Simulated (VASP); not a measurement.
# ErO (P6_3/mmc) in VASP: equation of state, part 2 of 2

VASP 6.6.1. The steps go on from the part before.

### 4 Equation of state, PBE, collinear spin, ferromagnetic start, 15.87 Å³/atom (volume scaled by 0.98)

Contents of INCAR:

```
SYSTEM = ErO
  PREC = Accurate
  ENCUT = 520
  EDIFF = 1E-7
  ISMEAR = -1
  SIGMA = 0.05
  LREAL = .False.
  LASPH = .True.
  NELM = 100
  ALGO = Normal
  ISIF = 2
  LWAVE = .False.
  LCHARG = .False.
  ISPIN = 2
  MAGMOM = 3 3 0 0
  LORBIT = 11
  LMAXMIX = 6
  GGA = PE
  NBANDS = 40
```

Contents of KPOINTS:

```
regular mesh
0
Gamma
  8 8 6
  0 0 0
```

Contents of POSCAR:

```
ErO
1.0
    3.9366459235      0.0000000000      0.0000000000
   -1.9683229618      3.4092353755      0.0000000000
    0.0000000000      0.0000000000      4.7288672252
Er O
2 2
Direct
    0.6666666667      0.3333333333      0.2500000000
    0.3333333333      0.6666666667      0.7500000000
    0.6666666667      0.3333333333      0.7500000000
    0.3333333333      0.6666666667      0.2500000000
```

Potentials or basis: VASP PAW PBE potentials, release 64 (Er, O).

Started as:

```bash
$ cat potpaw_PBE.64/Er/POTCAR potpaw_PBE.64/O/POTCAR > POTCAR
$ mpirun -np 1 vasp_std > vasp.out
```

OUTCAR:

```text
SYSTEM = ErO
   PREC = Accurate
   ENCUT = 520
   EDIFF = 1E-7
   ISMEAR = -1
   LREAL = .False.
   LASPH = .True.
   NELM = 100
   ISIF = 2
   ISPIN = 2
   LORBIT = 11
   GGA = PE

 Found     40 irreducible k-points:

 Following reciprocal coordinates:
            Coordinates               Weight
  0.000000  0.000000  0.000000      1.000000
  0.125000  0.000000  0.000000      6.000000
  0.250000  0.000000  0.000000      6.000000
  0.375000 -0.000000  0.000000      6.000000
  0.500000  0.000000  0.000000      3.000000
  0.125000  0.125000  0.000000      6.000000
   k-points           NKPTS =     40   k-points in BZ     NKDIM =     40   number of bands    NBANDS=     40
   number of dos      NEDOS =    301   number of ions     NIONS =      4
   total plane-waves  NPLWV =  32400
   dimension x,y,z NGX =    30 NGY =   30 NGZ =   36
   dimension x,y,z NGXF=    60 NGYF=   60 NGZF=   72
   ions per type =               2   2
[... 341 lines left out ...]
      6     -18.2272      1.00000
[... 247 lines left out ...]
     39      10.9923      0.00000
     40      11.1793      0.00000

 [... further k-points ...]
[... 5 lines left out ...]
  --------------------------------------------------------------------------------------
  -------------------------------------------------------------------------------------
  Total        2.4437137      2.4437137      3.5702679     -0.0000000      0.0000000     -0.0000000
  in kB       61.6908056     61.6908056     90.1303226     -0.0000000      0.0000000     -0.0000000
  external PRESSURE =      71.1706446 kB  Pullay stress =       0.0000000 kB

 VOLUME and BASIS-vectors are now :
 -----------------------------------------------------------------------------
  energy-cutoff  :      520.00
  volume of cell :       63.47
      direct lattice vectors                 reciprocal lattice vectors
     3.936645923  0.000000000  0.000000000     0.254023354  0.146660452  0.000000000
    -1.968322962  3.409235376  0.000000000     0.000000000  0.293320903  0.000000000
     0.000000000  0.000000000  4.728867225     0.000000000  0.000000000  0.211467134

 POSITION                                       TOTAL-FORCE (eV/Angst)
 -----------------------------------------------------------------------------------
      1.96832      1.13641      1.18222        -0.000000     -0.000000     -0.000000
     -0.00000      2.27282      3.54665         0.000000      0.000000      0.000000
      1.96832      1.13641      3.54665         0.000000      0.000000      0.000000
     -0.00000      2.27282      1.18222        -0.000000      0.000000      0.000000
 -----------------------------------------------------------------------------------
    total drift:                               -0.000000     -0.000000     -0.000000

  FREE ENERGIE OF THE ION-ELECTRON SYSTEM (eV)
  ---------------------------------------------------
  free  energy   TOTEN  =       -31.5660452162 eV

  energy  without entropy=      -31.4817741474  energy(sigma->0) =      -31.52390968

 total charge

# of ion       s       p       d       f       tot
--------------------------------------------------
    1        2.067   5.830   0.467  11.409  19.772
    2        2.067   5.830   0.467  11.409  19.772
    3        1.560   3.477   0.000   0.000   5.038
    4        1.560   3.477   0.000   0.000   5.038
--------------------------------------------------
tot          7.254  18.614   0.934  22.817  49.620

 magnetization (x)

# of ion       s       p       d       f       tot
--------------------------------------------------
    1       -0.004  -0.028  -0.040   2.397   2.325
    2       -0.004  -0.028  -0.040   2.397   2.325
    3       -0.003  -0.018   0.000   0.000  -0.021
    4       -0.003  -0.018   0.000   0.000  -0.021
--------------------------------------------------
tot         -0.014  -0.093  -0.080   4.795   4.608
```

OSZICAR:

```text
N       E                     dE             d eps       ncg     rms          rms(c)
DAV:   1     0.669960752064E+03    0.66996E+03   -0.17067E+04 10328   0.841E+03
[... 13 lines left out ...]
DAV:  89    -0.315660466098E+02    0.48826E-05   -0.70752E-06 12328   0.427E-02    0.159E-01
DAV:  90    -0.315660449564E+02    0.16534E-05   -0.74054E-06 12360   0.298E-02    0.194E-01
DAV:  91    -0.315660443845E+02    0.57190E-06   -0.74089E-06 12096   0.396E-02    0.362E-01
DAV:  92    -0.315660450407E+02   -0.65621E-06   -0.61048E-06 11712   0.216E-02    0.337E-01
DAV:  93    -0.315660451426E+02   -0.10187E-06   -0.93163E-07  8968   0.187E-02    0.224E-01
DAV:  94    -0.315660452624E+02   -0.11987E-06   -0.42575E-07  8024   0.949E-03    0.129E-01
DAV:  95    -0.315660452162E+02    0.46197E-07   -0.30739E-07  6312   0.824E-03
   1 F= -.31566045E+02 E0= -.31523910E+02  d E =-.842711E-01  mag=     4.1939
```

stdout:

```text
POSCAR found type information on POSCAR ErO
 POSCAR found :  2 types and       4 ions
 scaLAPACK will be used
 LDA part: xc-table for (Slater+PW92), standard interpolation
 POSCAR, INCAR and KPOINTS ok, starting setup
 FFT: planning ... GRIDC
 FFT: planning ... GRID_SOFT
 FFT: planning ... GRID
 WAVECAR not read
 entering main loop
```

Wall time 19 min (1 thread of Intel Xeon 6975P-C (Granite Rapids), shared host); peak memory 0.32 GiB.

Results:

- Free energy: -31.5660 eV
- Pressure: 7.1 GPa
- Band gap on the k mesh: none (metal or under the smearing width)
- Net moment: 4.19 μB per cell
- Site moments: Er +2.33; O -0.02 μB
- Valence electrons inside the program's atomic spheres: Er 19.77; O 5.04

Caveat: the magnetic or orbital state may not be the lowest; spin-orbit coupling is left out, which moves the levels of the heavy elements; without U or exact exchange the f levels are misplaced, which can close gaps and shift moments and volumes.

### 5 Equation of state, PBE, collinear spin, ferromagnetic start, 16.51 Å³/atom (volume scaled by 1.02)

Contents of INCAR:

```
ALGO     = Normal         # electronic algorithm
EDIFF    = 1E-7           # SCF threshold, eV
ENCUT    = 520            # plane-wave cutoff, eV
GGA      = PE             # functional
ISIF     = 2              # what is computed and relaxed
ISMEAR   = -1             # smearing method
ISPIN    = 2              # spin polarisation
LASPH    = True           # aspherical terms in the spheres
LCHARG   = False          # write CHGCAR
LMAXMIX  = 6              # l up to which the mixer works
LORBIT   = 11             # projections on sites
LREAL    = False          # projectors in reciprocal space
LWAVE    = False          # write WAVECAR
MAGMOM   = 3 3 0 0        # initial moments
NBANDS   = 40             # bands
NELM     = 150            # most SCF steps
PREC     = Accurate       # precision mode
SIGMA    = 0.05           # smearing width, eV
```

Contents of KPOINTS:

```
k-points
0
Gamma
  8 8 6
```

Contents of POSCAR:

```
ErO
1.0
    3.9894931144      0.0000000000      0.0000000000
   -1.9947465573      3.4550023853      0.0000000000
    0.0000000000      0.0000000000      4.7923495281
Er O
2 2
Direct
    0.6666666667      0.3333333333      0.2500000000
    0.3333333333      0.6666666667      0.7500000000
    0.6666666667      0.3333333333      0.7500000000
    0.3333333333      0.6666666667      0.2500000000
```

Started as:

```bash
$ cat potpaw_PBE.64/Er/POTCAR potpaw_PBE.64/O/POTCAR > POTCAR
$ mpirun -np 1 vasp_std > vasp.out
```

It took 7.5 min on 1 thread of Intel Xeon 6975P-C (Granite Rapids), shared host; peak memory 0.32 GiB.

Results (log left out):

* Free energy: -31.6441 eV
* Pressure: 2.4 GPa
* Band gap on the k mesh: none (metal or under the smearing width)
* Net moment: 4.19 μB per cell
* Site moments: Er +2.32; O -0.02 μB
* Valence electrons inside the program's atomic spheres: Er 19.74; O 5.02

Caveat: the magnetic or orbital state may not be the lowest; spin-orbit coupling is left out, which moves the levels of the heavy elements; without U or exact exchange the f levels are misplaced, which can close gaps and shift moments and volumes.

### 6 Equation of state, PBE, collinear spin, ferromagnetic start, 16.84 Å³/atom (volume scaled by 1.04)

Contents of INCAR:

```
SYSTEM = ErO
ALGO = Normal
EDIFF = 1E-7
ENCUT = 520
GGA = PE
ISIF = 2
ISMEAR = -1
ISPIN = 2
LASPH = .TRUE.
LCHARG = .FALSE.
LMAXMIX = 6
LORBIT = 11
LREAL = .FALSE.
LWAVE = .FALSE.
MAGMOM = 3 3 0 0
NBANDS = 40
NELM = 100
PREC = Accurate
SIGMA = 0.05
```

Contents of KPOINTS:

```
k-points
0
G
  8 8 6
  0 0 0
```

Contents of POSCAR:

```
ErO
1.0
    4.0153996398      0.0000000000      0.0000000000
   -2.0076998199      3.4774380944      0.0000000000
    0.0000000000      0.0000000000      4.8234695529
Er O
2 2
Direct
    0.6666666667      0.3333333333      0.2500000000
    0.3333333333      0.6666666667      0.7500000000
    0.6666666667      0.3333333333      0.7500000000
    0.3333333333      0.6666666667      0.2500000000
```

Potentials or basis: VASP PAW PBE potentials, release 64 (Er, O).

Started as:

```bash
$ cat potpaw_PBE.64/Er/POTCAR potpaw_PBE.64/O/POTCAR > POTCAR
$ mpirun -np 1 vasp_std > vasp.out
```

It took 6.1 min on 1 thread of Intel Xeon 6975P-C (Granite Rapids), shared host; peak memory 0.32 GiB.

Results (log left out):

```
Free energy                                           : -31.6573 eV
Pressure                                              : 0.5 GPa
Band gap on the k mesh                                : none (metal or under the smearing width)
Net moment                                            : 4.19 μB per cell
Site moments                                          : Er +2.32; O -0.02 μB
Valence electrons inside the program's atomic spheres : Er 19.72; O 5.01
```

Caveat: the magnetic or orbital state may not be the lowest; spin-orbit coupling is left out, which moves the levels of the heavy elements; without U or exact exchange the f levels are misplaced, which can close gaps and shift moments and volumes.

### 7 Equation of state, PBE, collinear spin, ferromagnetic start, 17.16 Å³/atom (volume scaled by 1.06)

Contents of INCAR:

```
SYSTEM = ErO
  PREC = Accurate
  ENCUT = 520
  EDIFF = 1E-7
  ISMEAR = -1
  SIGMA = 0.05
  LREAL = .FALSE.
  LASPH = .TRUE.
  NELM = 100
  ALGO = Normal
  ISIF = 2
  LWAVE = .FALSE.
  LCHARG = .FALSE.
  ISPIN = 2
  MAGMOM = 3 3 0 0
  LORBIT = 11
  LMAXMIX = 6
  GGA = PE
  NBANDS = 40
```

Contents of KPOINTS:

```
regular mesh
0
G
  8 8 6
  0 0 0
```

Contents of POSCAR:

```
ErO
1.0
    4.0409761232      0.0000000000      0.0000000000
   -2.0204880617      3.4995879788      0.0000000000
    0.0000000000      0.0000000000      4.8541931172
Er O
2 2
Direct
    0.6666666667      0.3333333333      0.2500000000
    0.3333333333      0.6666666667      0.7500000000
    0.6666666667      0.3333333333      0.7500000000
    0.3333333333      0.6666666667      0.2500000000
```

Started as:

```bash
$ cat potpaw_PBE.64/Er/POTCAR potpaw_PBE.64/O/POTCAR > POTCAR
$ mpirun -np 1 vasp_std > vasp.out
```

It took 11 min on 1 thread of Intel Xeon 6975P-C (Granite Rapids), shared host; peak memory 0.33 GiB.

Results (log left out):

```yaml
Free_energy: -31.6555 eV
Pressure: -1.3 GPa
Band_gap_on_the_k_mesh: none (metal or under the smearing width)
Net_moment: 4.18 μB per cell
Site_moments: Er +2.31; O -0.02 μB
Valence_electrons_inside_the_program's_atomic_spheres: Er 19.71; O 5.00
```

Caveat: the magnetic or orbital state may not be the lowest; spin-orbit coupling is left out, which moves the levels of the heavy elements; without U or exact exchange the f levels are misplaced, which can close gaps and shift moments and volumes.

### 8 Equation of state, PBE, collinear spin, ferromagnetic start

No new run: the results of the series are fitted here.

What came out:

* Equilibrium volume: 16.85 Å³/atom (rough: see the caveat)
* Bulk modulus at fixed shape and positions: 154 GPa (rough)

Energy against volume, from the lowest point:
| volume (Å³/atom) | energy (meV/atom) |
| --- | --- |
| 15.219 | 79.03 |
| 15.543 | 56.35 |
| 15.866 | 22.82 |
| 16.190 | 10.75 |
| 16.514 | 3.30 |
| 16.838 | 0.00 |
| 17.162 | 0.47 |

Caveat: the fit is doubtful: noisy points or a state that changes with volume; the magnetic or orbital state may not be the lowest; the cell was scaled at fixed shape and fractional positions, which overstates the stiffness of a crystal with free parameters, most of all of layers and chains; spin-orbit coupling is left out, which moves the levels of the heavy elements; without U or exact exchange the f levels are misplaced, which can close gaps and shift moments and volumes.
